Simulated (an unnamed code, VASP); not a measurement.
# BeCo in two plane-wave programs

Wanted: the spread between two codes on one cell, functional and k mesh. The cell is taken from a series of runs on this material, whose earlier steps may have relaxed, scaled, displaced or heated it; both programs get it as it stands.

Method: plane waves, with VASP 6.6.1 beside it; PBEsol, in the unnamed code.

### 1. Set-up

It takes space group Pm-3m (No. 221, cubic). Conventional cell: a = 2.567 Å, b = 2.567 Å, c = 2.567 Å, α = 90.00°, β = 90.00°, γ = 90.00°. Nearest to Be lie 8 Co at 2.22 Å. Nearest to Co lie 8 Be at 2.22 Å. Farther neighbours are not listed.

### 2. The unnamed code: relaxation of cell and atoms, PBEsol, pair 1

Unnamed-code runs on norm-conserving files, of PseudoDojo where its log says so.

The relaxed volume is the usual yardstick between codes: in a stiff, nearly cubic crystal its relative difference is about their pressure difference at one cell divided by the bulk modulus.

Input file input.yaml:

```yaml
crystal:
  lattice:
    - [2.5669819336, 0.0, 0.0]
    - [0.0, 2.5669819336, 0.0]
    - [0.0, 0.0, 2.5669819336]
  atoms:
    - { symbol: Be, position: [0.0, 0.0, 0.0] }
    - { symbol: Co, position: [0.5, 0.5, 0.5], spin: -0.48 }
kpoints:
  mp_grid: { grid: [14, 14, 14] }
hamiltonian:
  xc: pbesol
  pseudopotentials: { kind: nc, accuracy: standard }
scf:
  occupations: { method: gaussian, width: 0.1 }
output:
  forces: true
  stress: true
  eigenvalues: true
  populations: true
magnetization:
  spin_polarized: true
relax:
  adjacent_minimum: "off"
  f_tol: 0.005
  max_steps: 80
  cell: { stress_tol: 0.05 }
```

The run is started by

```sh
$ dft run input.yaml --threads 4 --pin off --max-ram 7168MiB --backend cpu --events-out ev --progress --plain --runs-dir out
```

Numbers of over 12 decimals in the logs are rounded to 6 here.

The log of the run:

```text
Engine: dft, aarch64-unknown-linux-gnu
Pseudopotentials: kind: nc
Pseudopotential: Be, nc, valence charge 4, recommended cutoff 1197.300995 eV (normal), Be.nc.paw (PseudoDojo's, or run here from an input of PseudoDojo's; its table is named by hamiltonian.pseudopotentials.accuracy)
Pseudopotential: Co, nc, valence charge 17, recommended cutoff 1306.14654 eV (normal), Co.nc.paw (PseudoDojo's, or run here from an input of PseudoDojo's; its table is named by hamiltonian.pseudopotentials.accuracy)
Functional definition: PBEsol
  exchange = pbesol_x
  correlation = pbesol_c
Crystal: 2 atoms, lattice volume = 16.915 Å³
Basis set: ecut = 1306.14654 eV, 1839 PW (Γ), exchange–correlation on 64×64×64 points (8 copies of the dense FFT grid, shifted against one another)
Bands: 15, of which v1, the nominal top of the filled ones, is band 11 counted from 1 (10 counted from 0)
Symmetry: 48 space group operations
Space group: Pm-3m (ITA 221), of the structure as read, at distance tolerance 2.6e-5 Å
Magnetic group: BNS 221.92 (UNI 1594), of the structure as read, at distance tolerance 2.6e-5 Å
k-points: 120 of 2744
Non-local potential: Be, projectors of the file, l = 0: 2, l = 1: 2
Non-local potential: Co, projectors of the file, l = 0: 2, l = 1: 2, l = 2: 2
Initial density: superposition of atomic densities (chi_scale 0.1, normalization cell)
Starting moments: Σ|m| = 0.48 μB on 1 of 2 sites
Initial wavefunctions: pseudopotential atomic-orbital guess
Functional: x = pbesol(κ = 0.804, μ = 0.123457), c = pbesol(β = 0.046)
iter 1 solved again at ethr=1.83e-3 eV; its pass at ethr=3.10e-3 eV (dr2=3.84e-1 eV) is discarded
SCF iter   1: F=—  HF=-4537.167297 eV  |F-HF|=—  |Δ(HF+E_count)|=         —  Δρ=5.73e-2 (↑3.82e-2 ↓5.73e-2)  dr2=3.94e-1  dr2_m=3.96e-2  M=-0.387 μB ∫|m|=0.420 μB  β_m=0.30  ethr=1.83e-3  ⟨swp⟩=1.0  Hψ=25486  notcnv=0
preconditioner: auto → none  [metal: Δε(μ)=0.004 eV  Ē_g=10.210 eV  σ=0.100 eV  W_gap=0.02  n_scr=6 (ndim 8)  ℏωp=29.9 eV  f_vac=0.000  D(μ)=1.69/eV (n_scr^D=26)  sad-step TF]
SCF iter   2: F=—  HF=-4537.102076 eV  |F-HF|=—  |Δ(HF+E_count)|=   6.52e-2  Δρ=3.24e-2 (↑2.16e-2 ↓3.24e-2)  dr2=3.83e-2  dr2_m=2.04e-2  M=-0.371 μB ∫|m|=0.410 μB  β_m=0.30  ethr=1.83e-3  ⟨swp⟩=2.1  Hψ=4579  notcnv=0
SCF iter   3: F=—  HF=-4537.097185 eV  |F-HF|=—  |Δ(HF+E_count)|=   4.89e-3  Δρ=1.98e-2 (↑1.21e-2 ↓1.98e-2)  dr2=1.26e-2  dr2_m=1.05e-2  M=-0.372 μB ∫|m|=0.415 μB  β_m=1.00  ethr=1.82e-4  ⟨swp⟩=1.0  Hψ=4982  notcnv=0
SCF iter   4: F=—  HF=-4537.096077 eV  |F-HF|=—  |Δ(HF+E_count)|=   1.11e-3  Δρ=2.17e-3 (↑1.68e-3 ↓2.17e-3)  dr2=3.23e-4  dr2_m=3.19e-4  M=-0.372 μB ∫|m|=0.427 μB  β_m=1.00  ethr=6.01e-5  ⟨swp⟩=1.7  Hψ=4751  notcnv=0
SCF iter   5: F=—  HF=-4537.096153 eV  |F-HF|=—  |Δ(HF+E_count)|=   7.69e-5  Δρ=1.04e-3 (↑6.83e-4 ↓1.04e-3)  dr2=6.59e-5  dr2_m=5.22e-5  M=-0.375 μB ∫|m|=0.433 μB  β_m=1.00  ethr=1.54e-6  ⟨swp⟩=2.2  Hψ=5100  notcnv=0
SCF iter   6: F=—  HF=-4537.096129 eV  |F-HF|=—  |Δ(HF+E_count)|=   2.47e-5  Δρ=3.54e-4 (↑3.54e-4 ↓3.16e-4)  dr2=3.00e-6  dr2_m=1.20e-5  M=-0.376 μB ∫|m|=0.436 μB  β_m=1.00  ethr=3.14e-7  ⟨swp⟩=2.6  Hψ=5839  notcnv=0
SCF iter   7: F=—  HF=-4537.096132 eV  |F-HF|=—  |Δ(HF+E_count)|=   3.55e-6  Δρ=1.75e-4 (↑1.23e-4 ↓1.75e-4)  dr2=6.74e-7  dr2_m=2.76e-6  M=-0.377 μB ∫|m|=0.437 μB  β_m=0.30  ethr=1.43e-8  ⟨swp⟩=2.1  Hψ=5940  notcnv=0
Mixer restart at iter 7: flushing history
spin-set hold released at iteration 7 (site moments contracting): the magnetisation degrees of freedom join the quasi-Newton model from the next iteration; the mixer history was flushed
SCF iter   8: F=—  HF=-4537.096132 eV  |F-HF|=—  |Δ(HF+E_count)|=   2.18e-7  Δρ=1.39e-4 (↑1.39e-4 ↓1.04e-4)  dr2=3.32e-7  dr2_m=2.08e-6  M=-0.377 μB ∫|m|=0.438 μB  β_m=0.59  ethr=3.21e-9  ⟨swp⟩=2.6  Hψ=5525  notcnv=0
SCF iter   9: F=—  HF=-4537.096133 eV  |F-HF|=—  |Δ(HF+E_count)|=   4.63e-7  Δρ=1.20e-4 (↑4.71e-5 ↓1.20e-4)  dr2=8.16e-7  dr2_m=9.55e-7  M=-0.377 μB ∫|m|=0.438 μB  β_m=0.68  ethr=1.58e-9  ⟨swp⟩=2.3  Hψ=5153  notcnv=0
SCF iter  10: F=—  HF=-4537.096133 eV  |F-HF|=—  |Δ(HF+E_count)|=   2.37e-7  Δρ=2.10e-5 (↑2.10e-5 ↓2.10e-5)  dr2=2.94e-9  dr2_m=6.60e-8  M=-0.378 μB ∫|m|=0.439 μB  β_m=0.80  ethr=4.76e-10  ⟨swp⟩=3.7  Hψ=14120  notcnv=0
SCF iter  11: F=—  HF=-4537.096133 eV  |F-HF|=—  |Δ(HF+E_count)|=   2.43e-8  Δρ=3.76e-6 (↑3.76e-6 ↓1.95e-6)  dr2=1.84e-10  dr2_m=1.12e-9  M=-0.378 μB ∫|m|=0.439 μB  β_m=0.90  ethr=1.40e-11  ⟨swp⟩=4.1  Hψ=10410  notcnv=0
SCF iter  12: F=-4537.096133 eV  HF=-4537.096133 eV  |F-HF|=3.64e-12  |Δ(HF+E_count)|=  3.90e-10  Δρ=6.39e-7 (↑6.39e-7 ↓3.56e-7)  dr2=1.36e-11  dr2_m=3.32e-11  M=-0.378 μB ∫|m|=0.439 μB  ethr=1.00e-12  ⟨swp⟩=2.7  Hψ=7118  notcnv=0
the search or the solves at the SCF's close seem to have found levels that the self-consistency loop had missed (the run counts 2). By its estimate they hold under 1e-12 electrons; where the run keeps them, the occupations were computed again with them
SCF 1 converged in 12 iterations: F = -4537.096133 eV  dr2 = 1.36e-11
relax step   1: F+E_penalty+E_count = -4537.09613321 eV  Δ(F+E_penalty+E_count) = +0.000e0 eV  max|allowed force component| = 2.023e-28 eV/Å  Δτ_max = 0.0000 Å  P = +0.012 GPa  Ω = 16.915 Å³  (12 SCF iters, dr2 threshold 1.00e-7 eV, accepted)
Initial density: handed on by an earlier stage of this run
Starting moments: Σ|m| = 0.48 μB on 1 of 2 sites; this step starts from the density that it was given
Initial wavefunctions: pseudopotential atomic-orbital guess (no wavefunctions were taken with the density)
iter 1 solved again at ethr=4.23e-7 eV; its pass at ethr=3.10e-3 eV (dr2=8.87e-5 eV) is discarded
SCF iter   1: F=—  HF=-4537.096153 eV  |F-HF|=—  |Δ(HF+E_count)|=         —  Δρ=1.78e-6 (↑1.00e-6 ↓1.78e-6)  dr2=3.36e-10  dr2_m=8.11e-11  M=-0.378 μB ∫|m|=0.439 μB  β_m=0.30  ethr=4.23e-7  ⟨swp⟩=3.1  Hψ=29958  notcnv=0
eigensolver tolerance schedule: the retry pair's looser diagonalisation over-reported the residual by 264274.20 of it (diagonalisation noise at an unbounded share of the residual, at the tolerance the schedule requests for it); recorded, not acted on — ethr = c·dr2/N_el stays at c = 1.0e-1
preconditioner: auto → none  [metal: Δε(μ)=0.032 eV  Ē_g=10.282 eV  σ=0.100 eV  W_gap=0.18  n_scr=6 (ndim 8)  ℏωp=29.9 eV  f_vac=0.000  D(μ)=1.63/eV (n_scr^D=18)]
SCF iter   2: F=—  HF=-4537.096133 eV  |F-HF|=—  |Δ(HF+E_count)|=   1.95e-5  Δρ=7.85e-7 (↑7.19e-7 ↓7.85e-7)  dr2=1.77e-10  dr2_m=2.49e-11  M=-0.378 μB ∫|m|=0.439 μB  β_m=0.25  ethr=1.60e-12  ⟨swp⟩=4.3  Hψ=10207  notcnv=0
SCF iter   3: F=—  HF=-4537.096133 eV  |F-HF|=—  |Δ(HF+E_count)|=  3.27e-11  Δρ=5.17e-7 (↑5.17e-7 ↓5.06e-7)  dr2=1.91e-11  dr2_m=2.15e-11  M=-0.378 μB ∫|m|=0.439 μB  β_m=0.29  ethr=1.00e-12  ⟨swp⟩=6.4  Hψ=19810  notcnv=0
SCF iter   4: F=-4537.096133 eV  HF=-4537.096133 eV  |F-HF|=5.46e-12  |Δ(HF+E_count)|=  1.82e-12  Δρ=4.10e-7 (↑4.10e-7 ↓3.92e-7)  dr2=1.22e-11  dr2_m=1.44e-11  M=-0.378 μB ∫|m|=0.439 μB  ethr=1.00e-12  ⟨swp⟩=5.0  Hψ=12791  notcnv=0
SCF 2 converged in 4 iterations: F = -4537.096133 eV  dr2 = 1.22e-11
relax step   2: F+E_penalty+E_count = -4537.09613321 eV  Δ(F+E_penalty+E_count) = -1.164e-10 eV  max|allowed force component| = 3.032e-28 eV/Å  Δτ_max = 0.0000 Å  P = +0.012 GPa  Ω = 16.915 Å³  stress off target by 1.17e-2 GPa  SCF on the basis re-selected at this cell (its energy is not comparable with the rows above)  (4 SCF iters)
basis re-selected at this cell: Δ(F+E_penalty+E_count) = -1.164e-10 eV, ΔP = -0.000 GPa vs the last step (what re-selecting the basis moved, of the pressure what is left beyond the Pulay correction that the steps carried, after the strain that the cell walked since its last selection, with what the two solves' SCF thresholds leave and, on support functions, any second-order correction that the steps lacked; it is no  [...]
SCF converged after 4 iterations
Magnetization: -0.3779 μB (10.3111 up, 10.6889 down)
Absolute magnetization: 0.4389 μB (∫|ρ↑−ρ↓|)
Spin contamination: 0.0023 ħ² per cell (⟨S²⟩ above its minimum at these occupations)
Per-site moments (μB) at R_I (Å): [(0.018219, 0.917017), (-0.399843, 0.917017)]
Free energy (F): -4537.096133 eV
Harris-Foulkes:  -4537.096133 eV  (|F-HF|=5.46e-12)
Internal energy: -4537.087987 eV  (E = F + TS)
E sigma→0 (E₀):  -4537.092060 eV
Entropy (-TS):   -0.008146 eV (-4.073 meV/atom)
Fermi energy:    15.731458 eV
--- Per-component energies (eV) ---
  E_band       = -426.709826
  E_kinetic    = 2079.610402
  E_local      = -3479.515847  (includes V_loc(G=0)·N_el)
  E_nonlocal   = -791.462540
  E_hartree    = 1210.523060
  E_xc         = -823.154783
  E_vxc        = -656.388022  (∫ρ·V_xc dr)
  E_ewald      = -2733.088280
  E_smearing   = -0.008146  (= −TS)
  E_closure    = -0.000000  (closes the sum)
  Σ components = -4537.096133   (vs F -4537.096133, Δ=0.00e0)
--- Forces (eV/Å), atoms counted from 1 ---
  atom   1  Be    -0.00000000     0.00000000     0.00000000
  atom   2  Co     0.00000000    -0.00000000     0.00000000
  max |Σ_I F_I| component: 6.05e-28 eV/Å
--- Stress (GPa, compression-positive) ---
        0.011658      -0.000000       0.000000
       -0.000000       0.011658       0.000000
        0.000000       0.000000       0.011658
  P = ⅓ Tr σ = 0.0117 GPa (0.117 kbar)
--- Band table (eV; the first three rows and the last of 240) ---
  k-point 0 ↑: bands = [... 7 lower, 13.0176, 15.9662, 15.9662, 15.9662, 23.5785, 23.5785, 23.5785, 31.3275]
  k-point 1 ↑: bands = [... 7 lower, 13.0427, 15.8834, 15.8834, 15.9715, 22.9953, 23.7634, 23.7634, 31.3275]
  k-point 2 ↑: bands = [... 7 lower, 13.1136, 15.6647, 15.6647, 15.9865, 21.6896, 24.2882, 24.2882, 31.3271]
  k-point 119 ↓: bands = [... 7 lower, 11.5510, 16.2488, 16.2488, 22.5256, 22.5256, 22.5256, 23.2071, 23.2071]
--- Relaxed structure (1 steps of the walk, 1 accepted, 1 SCFs on fresh bases) ---
  F+E_penalty+E_count = -4537.09613321 eV   max|allowed force component| = 3.032e-28 eV/Å   (the final SCF, on the basis selected at the relaxed cell)
  cell:  # Å, volume = 16.9149 Å³
    - [2.5669819336, 0.0, 0.0]
    - [0.0, 2.5669819336, 0.0]
    - [0.0, 0.0, 2.5669819336]
  atoms:
    - { symbol: Be, position: [0.0, 0.0, 0.0] }
    - { symbol: Co, position: [0.5, 0.5, 0.5] }
--- Löwdin populations: 2 sites ---
  site symbol       q [e]    m [muB]
     0     Be      3.0514     0.0053
     1     Co     17.2134    -0.4077
  spilling = 0.035008 (of n_electrons = 21.000000)
```

It took 10 s on 4 threads of Arm Neoverse V2, shared host.

The column dr2 measures how far the density is from self-consistency, as an energy; F and HF (Harris–Foulkes) agree once it is small.

[end of part 1 of 3]

[Lines on the potential files, build, host, timing and source positions are cut from VASP's logs without a mark.]

[Logs are printed without paths, hosts, clocks, repeated set-up lines and the standing remarks that a program may print on its own settings, such as how far it seeks lower states.]

[Hosts, paths, dates, database ids (printed as entryN), source tags and the programs' standing remarks are cut or masked in the printed files.]

[VASP runs that did not converge can be left out without a line of their own.]
